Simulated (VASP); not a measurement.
## SnS2 (Berndtite-2T): quasiparticle gap against volume ratio, fitted and tested on a withheld row

The database entry behind the starting cell differs from later determinations by our own check (c about 0.5 % short), so it need not match the best structure at ambient conditions.

System: SnS2 (Berndtite-2T), 1 Sn and 2 S in the cell, space group P-3m1. From the study “SnS2 (Berndtite-2T): quasiparticle gap under strain”.

Method: GW series: G0W0 on PBE; plane waves and PAW (VASP 6.6.1). A straight line through gap against the logarithm of the volume has a slope of -2.64 eV for G0W0 and -1.93 eV for PBE, which is 27 % shallower; it misses the G0W0 points by up to 8 meV. A parabola through the other points puts the gap at ratio 1.03 at 2.191 eV, against 2.196 eV computed; left out in turn, the inner points are missed by up to 5 meV. In Sn_d_GW the d shell is in the valence without all the semicore s and p states of the same shell; those stay frozen in the core, and how far that moves the GW gap wasn't tested here. Spin-orbit coupling is left out; with Sn in the cell it can split or shift band edges, by an amount that depends on which atoms form them and isn't tested here.

Results; the value marked ? is withheld:

```
volume ratio  quasiparticle gap (eV)
        0.94                  2.4266
        0.97                  2.3498
           1                       ?
        1.03                  2.1963
        1.06                  2.1066
```

**Question.** Choose a law, fit it, and give the withheld quasiparticle gap (volume ratio = 1).

**Law.** While the same band edges bound the gap, it moves smoothly with the deformation; a parabola in u = ln(V/1) holds the slope and its change. In symbols, E_g = c0 + c1 u + c2 u², with quasiparticle gap in eV.

**Fit.** Least squares on 4 rows gives c0 = 2.27505, c1 = -2.65346 and c2 = -3.64177.

```
volume ratio          u  computed      fit  computed − fit
        0.94  -0.061875    2.4266  2.42529         0.00131
        0.97  -0.030459    2.3498  2.35249        -0.00269
        1.03   0.029559    2.1963  2.19344         0.00286
        1.06   0.058269    2.1066  2.10807        -0.00147
```

The slope at u = 0 is -2.65 eV per unit of ln V, the volume deformation potential of the gap.

**Prediction.** At volume ratio = 1, u = 0, so the law predicts 2.27505 eV. The computed value is 2.2743 eV, 0.00075 below the prediction (under 0.1 % of it). The row lies between fitted rows, so this is an interpolation.

Wall times in the study that this comes from, which may hold more runs than are used here (VASP, PBE, SnS2, 3 atoms), all on 8 MPI ranks of Intel Xeon 6975P-C (Granite Rapids), shared host:

| run | k-mesh | cutoff | bands | screening cutoff | runs | wall time |
| --- | --- | --- | --- | --- | --- | --- |
| relaxation of atoms | 7×7×4 | 400 eV | – | – | 1 | 6.4 s |
| SCF and bands | 6×6×4 | 300 eV | – | – | 1 | 6.2 s |
| empty bands | 6×6×4 | 300 eV | – | – | 5 | 4.8 to 6.6 s each |
| G0W0 | 6×6×4 | 300 eV | 288 | 150 eV | 5 | 5.9 to 6.7 min each |
| SCF | 6×6×4 | 300 eV | – | – | 4 | 2.2 to 2.4 s each |

Each time is that of one step. Some steps read the files of earlier runs, which need not all be listed here.

[Lines on the potential files, build, host, timing and source positions are cut from VASP's logs without a mark.]

[Logs are printed without paths, hosts, clocks, repeated set-up lines and the standing remarks that a program may print on its own settings, such as how far it seeks lower states.]

[Hosts, paths, dates, database ids (printed as entryN), source tags and the programs' standing remarks are cut or masked in the printed files.]

[Pressures printed for these runs are not shown converged in the cutoff: they can be off by several GPa and have the wrong sign.]

[In band tables of VASP the shares of atoms and orbitals are scaled to a sum of 1 inside the atoms' spheres.]
